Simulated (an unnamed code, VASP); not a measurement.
# Ta4GaSe8: VASP beside the unnamed code

Wanted: the spread between two codes on one cell, functional and k mesh. The cell is taken from a series of runs on this material, whose earlier steps may have relaxed, scaled, displaced or heated it; both programs get it as it stands.

Calculated with the unnamed code; plane waves, with VASP 6.6.1 beside it; PBEsol.

### 1. The structure

Symmetry: F-43m, No. 216, cubic system. Conventional cell: a = 10.358 Å, b = 10.358 Å, c = 10.358 Å, α = 90.00°, β = 90.00°, γ = 90.00°. Nearest to Ta lie 6 Se at 2.51 to 2.76 Å. Nearest to Ga lie 4 Se at 2.43 Å. Se has 3 Ta at 2.51 Å nearest. Nearest to Se lie 1 Ga at 2.43 Å and 3 Ta at 2.76 Å. Farther neighbours and most contacts between anions are not listed.

Structure file:

```xyz
13
Lattice="0.0000 5.1790 5.1790 5.1790 0.0000 5.1790 5.1790 5.1790 0.0000" Properties=species:S:1:pos:R:3 pbc="T T T"
Ta    6.2404    6.2404    6.2404
Ta    6.2404    4.1176    4.1176
Ta    4.1176    4.1176    6.2404
Ta    4.1176    6.2404    4.1176
Ga    0.0000    0.0000    0.0000
Se    3.7734    3.7734    3.7734
Se    3.7734    6.5846    6.5846
Se    6.5846    6.5846    3.7734
Se    6.5846    3.7734    6.5846
Se    8.9555    8.9555    8.9555
Se    8.9555    6.5815    6.5815
Se    6.5815    6.5815    8.9555
Se    6.5815    8.9555    6.5815
```

### 2. VASP: relaxation of cell and atoms, PBEsol

The relaxed volume is the usual yardstick between codes: in a stiff, nearly cubic crystal its relative difference is about their pressure difference at one cell divided by the bulk modulus.

Lines of VASP's logs that name or quote its potential files are left out.

INCAR

```
SYSTEM = Ta4GaSe8
PREC = Accurate
ENCUT = 500
EDIFF = 1E-07
NELM = 120
ISMEAR = 0
SIGMA = 0.1
LREAL = .FALSE.
ALGO = Normal
GGA = PS
NBANDS = 65
LASPH = .TRUE.
LORBIT = 11
LWAVE = .FALSE.
LCHARG = .FALSE.
ISIF = 3
IBRION = 2
NSW = 80
EDIFFG = -0.005
GGA_COMPAT = .FALSE.
NELMIN = 4
KPAR = 4
```

POSCAR

```
Ta4GaSe8
1.0
    0.0000000000      5.1790000000      5.1790000000
    5.1790000000      0.0000000000      5.1790000000
    5.1790000000      5.1790000000      0.0000000000
Ta Ga Se
4 1 8
Direct
    0.6024699749      0.6024699749      0.6024699749
    0.1925900753      0.6024699749      0.6024699749
    0.6024699749      0.6024699749      0.1925900753
    0.6024699749      0.1925900753      0.6024699749
    0.0000000000      0.0000000000      0.0000000000
    0.3642999614      0.3642999614      0.3642999614
    0.9071001159      0.3642999614      0.3642999614
    0.3642999614      0.3642999614      0.9071001159
    0.3642999614      0.9071001159      0.3642999614
    0.8646000193      0.8646000193      0.8646000193
    0.4061999421      0.8646000193      0.8646000193
    0.8646000193      0.8646000193      0.4061999421
    0.8646000193      0.4061999421      0.8646000193
```

KPOINTS

```
Automatic mesh
0
Gamma
6 6 6
0 0 0
```

PAW data sets: Ta_pv, Ga_d and Se (PBE family, release 64).

Launch:

```
$ mpirun -np 4 vasp_std
```

Numbers of over 12 decimals in the logs are rounded to 6 here.

Log:

```text
[banner, memory and clock lines left out]
running    4 mpi-ranks, on    1 nodes
 distrk:  each k-point on    1 cores,    4 groups
 distr:  one band on    1 cores,    1 groups

 POSCAR found type information on POSCAR TaGaSe
 POSCAR found :  3 types and      13 ions
|                                                                             |
|               ----> ADVICE to this user running VASP <----                  |
|                                                                             |
|     You enforced a specific xc type in the INCAR file but a different       |
|     [... a line on the potential file left out ...]
|     I HOPE YOU KNOW WHAT YOU ARE DOING!                                     |
|                                                                             |

 LDA part: xc-table for (Slater+PW92), standard interpolation
 POSCAR, INCAR and KPOINTS ok, starting setup
 FFT: planning ... GRIDC
 FFT: planning ... GRID_SOFT
 FFT: planning ... GRID
 WAVECAR not read
 entering main loop
       N       E                     dE             d eps       ncg     rms          rms(c)
DAV:   1     0.101697186360E+04    0.10170E+04   -0.48133E+04  2208   0.163E+03
DAV:   2     0.307556381543E+02   -0.98622E+03   -0.95358E+03  2328   0.441E+02
DAV:   3    -0.907152895510E+02   -0.12147E+03   -0.11683E+03  2448   0.134E+02
DAV:   4    -0.980241426185E+02   -0.73089E+01   -0.71571E+01  2604   0.322E+01
DAV:   5    -0.982935258029E+02   -0.26938E+00   -0.26794E+00  2768   0.574E+00    0.313E+01
DAV:   6    -0.948638921582E+02    0.34296E+01   -0.92948E+00  2770   0.214E+01    0.146E+01
DAV:   7    -0.944115378741E+02    0.45235E+00   -0.26465E+00  2541   0.674E+00    0.379E+00
DAV:   8    -0.944130334422E+02   -0.14956E-02   -0.35045E-01  2628   0.238E+00    0.142E+00
DAV:   9    -0.944055662588E+02    0.74672E-02   -0.24660E-02  2599   0.715E-01    0.554E-01
DAV:  10    -0.944050956560E+02    0.47060E-03   -0.68666E-03  2581   0.298E-01    0.135E-01
DAV:  11    -0.944052047460E+02   -0.10909E-03   -0.40478E-04  2702   0.775E-02    0.456E-02
DAV:  12    -0.944052690854E+02   -0.64339E-04   -0.10437E-04  2475   0.378E-02    0.254E-02
DAV:  13    -0.944052765689E+02   -0.74835E-05   -0.12200E-05  2614   0.131E-02    0.101E-02
DAV:  14    -0.944052772819E+02   -0.71303E-06   -0.24968E-06  2402   0.500E-03    0.267E-03
DAV:  15    -0.944052773715E+02   -0.89614E-07   -0.37803E-07  2301   0.212E-03
   1 F= -.94405277E+02 E0= -.94387618E+02  d E =-.944053E+02
[...]
2 F= -.94411034E+02 E0= -.94393175E+02  d E =-.575675E-02
[...]
3 F= -.94413070E+02 E0= -.94395280E+02  d E =-.779275E-02
[...]
4 F= -.94417981E+02 E0= -.94400275E+02  d E =-.491130E-02
[...]
5 F= -.94418015E+02 E0= -.94400303E+02  d E =-.494525E-02
 curvature:  -0.64 expect dE=-0.362E-03 dE for cont linesearch -0.292E-08
 trial: gam= 0.05047 g(F)=  0.526E-03 g(S)=  0.418E-04 ort =-0.880E-05 (trialstep = 0.918E+00)
 search vector abs. value=  0.610E-03
 bond charge predicted
       N       E                     dE             d eps       ncg     rms          rms(c)
DAV:   1    -0.944177183679E+02    0.29697E-03   -0.71593E-02  2082   0.121E+00    0.647E-02
DAV:   2    -0.944183030479E+02   -0.58468E-03   -0.69321E-03  2173   0.356E-01    0.282E-02
DAV:   3    -0.944183036219E+02   -0.57398E-06   -0.22111E-04  2974   0.649E-02    0.167E-02
DAV:   4    -0.944182971747E+02    0.64472E-05   -0.25036E-05  2487   0.188E-02    0.745E-03
DAV:   5    -0.944182963226E+02    0.85200E-06   -0.54328E-06  2684   0.868E-03    0.381E-03
DAV:   6    -0.944182960783E+02    0.24430E-06   -0.25870E-07  2007   0.228E-03    0.269E-03
DAV:   7    -0.944182958507E+02    0.22765E-06   -0.32904E-07  1993   0.228E-03    0.492E-04
DAV:   8    -0.944182958509E+02   -0.21282E-09   -0.85758E-08  1447   0.127E-03
   6 F= -.94418296E+02 E0= -.94400502E+02  d E =-.280483E-03
 trial-energy change:   -0.000280  1 .order   -0.000282   -0.000521   -0.000044
 step:   1.0050(harm=  1.0028)  dis= 0.00135  next Energy=   -94.418298 (dE=-0.283E-03)
 reached required accuracy - stopping structural energy minimisation
```

Parts of OUTCAR (step 2):

```text
ion  position               nearest neighbor table
   1  0.602  0.602  0.602-   7 2.51   8 2.51   9 2.51  11 2.76  12 2.76  13 2.76   2 3.00   3 3.00
                             4 3.00
   2  0.193  0.602  0.602-   6 2.51   8 2.51   9 2.51  10 2.76  12 2.76  13 2.76   1 3.00   3 3.00
                             4 3.00
   3  0.602  0.602  0.193-   6 2.51   7 2.51   9 2.51  10 2.76  11 2.76  13 2.76   1 3.00   2 3.00
                             4 3.00
   4  0.602  0.193  0.602-   6 2.51   8 2.51   7 2.51  10 2.76  11 2.76  12 2.76   1 3.00   2 3.00
                             3 3.00
   5  0.000  0.000  0.000-  10 2.43  11 2.43  12 2.43  13 2.43
   6  0.364  0.364  0.364-   2 2.51   4 2.51   3 2.51
   7  0.907  0.364  0.364-   1 2.51   3 2.51   4 2.51
   8  0.364  0.364  0.907-   1 2.51   2 2.51   4 2.51
   9  0.364  0.907  0.364-   1 2.51   3 2.51   2 2.51
  10  0.865  0.865  0.865-   5 2.43   3 2.76   4 2.76   2 2.76
  11  0.406  0.865  0.865-   5 2.43   1 2.76   4 2.76   3 2.76
  12  0.865  0.865  0.406-   5 2.43   1 2.76   4 2.76   2 2.76
  13  0.865  0.406  0.865-   5 2.43   1 2.76   3 2.76   2 2.76

  LATTYP: Found a face centered cubic cell.
 ALAT       =    10.3580000000

 Subroutine GETGRP returns: Found 24 space group operations
 (whereof 24 operations were pure point group operations)

The static configuration has the point symmetry T_d .

 Found     16 irreducible k-points:

   k-points           NKPTS =     16   k-points in BZ     NKDIM =     16   number of bands    NBANDS=     65

   dimension x,y,z NGX =    54 NGY =   54 NGZ =   54
   dimension x,y,z NGXF=   108 NGYF=  108 NGZF=  108

   ENCUT  =  500.0 eV  36.75 Ry    6.06 a.u.  13.35 13.35 13.35*2*pi/ulx,y,z

   NELECT =     105.0000    total number of electrons

 k-points in reciprocal lattice and weights: Automatic mesh
   0.00000000  0.00000000  0.00000000       0.005
   0.16666667  0.00000000  0.00000000       0.037
   0.33333333  0.00000000  0.00000000       0.037
   0.50000000  0.00000000  0.00000000       0.019
   0.16666667  0.16666667  0.00000000       0.028
   0.33333333  0.16666667  0.00000000       0.111
   0.50000000  0.16666667  0.00000000       0.111
  -0.33333333  0.16666667  0.00000000       0.111
  -0.16666667  0.16666667  0.00000000       0.056
[...]
-0.33333333  0.33333333  0.16666667       0.111
  -0.33333333  0.50000000  0.16666667       0.056

 average (electrostatic) potential at core
       1 -37.9832       2 -37.9832       3 -37.9832       4 -37.9832       5 -66.0190
       6 -53.5116       7 -53.5116       8 -53.5116       9 -53.5116      10 -53.6850
      11 -53.6850      12 -53.6850      13 -53.6850

 E-fermi :   5.0461

 k-point     1 :       0.0000    0.0000    0.0000
  band No.  band energies     occupation
    ...
     48       3.7009      2.00000
     49       3.7009      2.00000
     50       3.7009      2.00000
     51       3.7971      2.00000
     52       3.7971      2.00000
     53       5.1410      0.17955
     54       5.1410      0.17955
     55       5.1410      0.17955
     56       5.3184      0.00012
     57       7.2892      0.00000
    ...

 k-point     2 :       0.1667    0.0000    0.0000
  band No.  band energies     occupation
    ...
     48       3.3041      2.00000
     49       3.5874      2.00000
     50       3.5874      2.00000
     51       3.9880      2.00000
     52       3.9880      2.00000
     53       5.1783      0.06157
     54       5.2023      0.02722
     55       5.2023      0.02722
     56       5.5098      0.00000
     57       7.2431      0.00000
    ...

 k-point     3 :       0.3333    0.0000    0.0000
  band No.  band energies     occupation
    ...
     48       3.1531      2.00000
     49       3.3474      2.00000
     50       3.3474      2.00000
     51       4.1723      2.00000
     52       4.1723      2.00000
     53       5.1570      0.11687
     54       5.2753      0.00119
     55       5.2753      0.00119
     56       5.6804      0.00000
     57       7.0928      0.00000
    ...

  Total        0.0024088      0.0024088      0.0024088      0.0000000      0.0000000      0.0000000
  in kB        0.0139516      0.0139516      0.0139516      0.0000000      0.0000000      0.0000000
  external PRESSURE =       0.0139516 kB  Pullay stress =       0.0000000 kB

  energy-cutoff  :      500.00
  volume of cell :      276.62
      direct lattice vectors                 reciprocal lattice vectors
     0.000000000  5.171515973  5.171515973    -0.096683449  0.096683449  0.096683449
     5.171515973 -0.000000000  5.171515973     0.096683449 -0.096683449  0.096683449
     5.171515973  5.171515973  0.000000000     0.096683449  0.096683449 -0.096683449

 POSITION                                       TOTAL-FORCE (eV/Angst)
 -----------------------------------------------------------------------------------
      6.23200      6.23200      6.23200        -0.001797     -0.001797     -0.001797
      6.23200      4.11103      4.11103        -0.001797      0.001797      0.001797
      4.11103      4.11103      6.23200         0.001797      0.001797     -0.001797
      4.11103      6.23200      4.11103         0.001797     -0.001797      0.001797
      0.00000      0.00000      0.00000         0.000000     -0.000000     -0.000000
      3.75705      3.75705      3.75705        -0.001604     -0.001604     -0.001604
      3.75705      6.58598      6.58598        -0.001604      0.001604      0.001604
      6.58598      6.58598      3.75705         0.001604      0.001604     -0.001604
      6.58598      3.75705      6.58598         0.001604     -0.001604      0.001604
      8.93731      8.93731      8.93731         0.002503      0.002503      0.002503
      8.93731      6.57724      6.57724         0.002503     -0.002503     -0.002503
      6.57724      6.57724      8.93731        -0.002503     -0.002503      0.002503
      6.57724      8.93731      6.57724        -0.002503      0.002503     -0.002503
 -----------------------------------------------------------------------------------
    total drift:                               -0.000001     -0.000001     -0.000001

  FREE ENERGIE OF THE ION-ELECTRON SYSTEM (eV)
  ---------------------------------------------------
  free  energy   TOTEN  =       -94.4182958509 eV

  energy  without entropy=      -94.3827088395  energy(sigma->0) =      -94.40050235

 reached required accuracy - stopping structural energy minimisation

 total charge
# of ion       s       p       d       tot
------------------------------------------
    1        0.295   6.174   2.376   8.844
    2        0.295   6.174   2.376   8.844
    3        0.295   6.174   2.376   8.844
    4        0.295   6.174   2.376   8.844
    5        0.879   0.718  10.015  11.611
    6        1.470   2.380   0.070   3.921
    7        1.470   2.380   0.070   3.921
    8        1.470   2.380   0.070   3.921
    9        1.470   2.380   0.070   3.921
   10        1.443   2.396   0.042   3.881
   11        1.443   2.396   0.042   3.881
   12        1.443   2.396   0.042   3.881
   13        1.443   2.396   0.042   3.881
--------------------------------------------------
tot         13.712  44.517  19.967  78.197

[... 3 further parts left out ...]
```

CONTCAR:

```
Ta4GaSe8
   1.00000000000000
     0.0000000000000000    5.1715159727404201    5.1715159727404201
     5.1715159727404201   -0.0000000000000000    5.1715159727404201
     5.1715159727404201    5.1715159727404201    0.0000000000000000
  Ta              Ga              Se
     4     1     8
Direct
     0.6025315899969176    0.6025315899969176    0.6025315899969176
     0.1924052300092543    0.6025315899969176    0.6025315899969176
     0.6025315899969176    0.6025315899969176    0.1924052300092543
     0.6025315899969176    0.1924052300092543    0.6025315899969176
     0.0000000000000000    0.0000000000000000    0.0000000000000000
     0.3632444672775694    0.3632444672775694    0.3632444672775694
     0.9102665982672935    0.3632444672775694    0.3632444672775694
     0.3632444672775694    0.3632444672775694    0.9102665982672935
     0.3632444672775694    0.9102665982672935    0.3632444672775694
     0.8640895459794082    0.8640895459794082    0.8640895459794082
     0.4077313620617752    0.8640895459794082    0.8640895459794082
     0.8640895459794082    0.8640895459794082    0.4077313620617752
     0.8640895459794082    0.4077313620617752    0.8640895459794082
```

This run has no spin polarisation. Its electron count is odd, so without a moment it is a metal by construction. The PAW data sets were made with PBE, which is usual practice but a small mismatch for other functionals. The run keeps the 24 symmetry operations of its start, so it cannot find a distortion of lower symmetry.

(Part 1 of 2 ends here.)

[Lines on the potential files, build, host, timing and source positions are cut from VASP's logs without a mark.]

[Logs are printed without paths, hosts, clocks, repeated set-up lines and the standing remarks that a program may print on its own settings, such as how far it seeks lower states.]

[Hosts, paths, dates, database ids (printed as entryN), source tags and the programs' standing remarks are cut or masked in the printed files.]

[VASP runs that did not converge can be left out without a line of their own.]
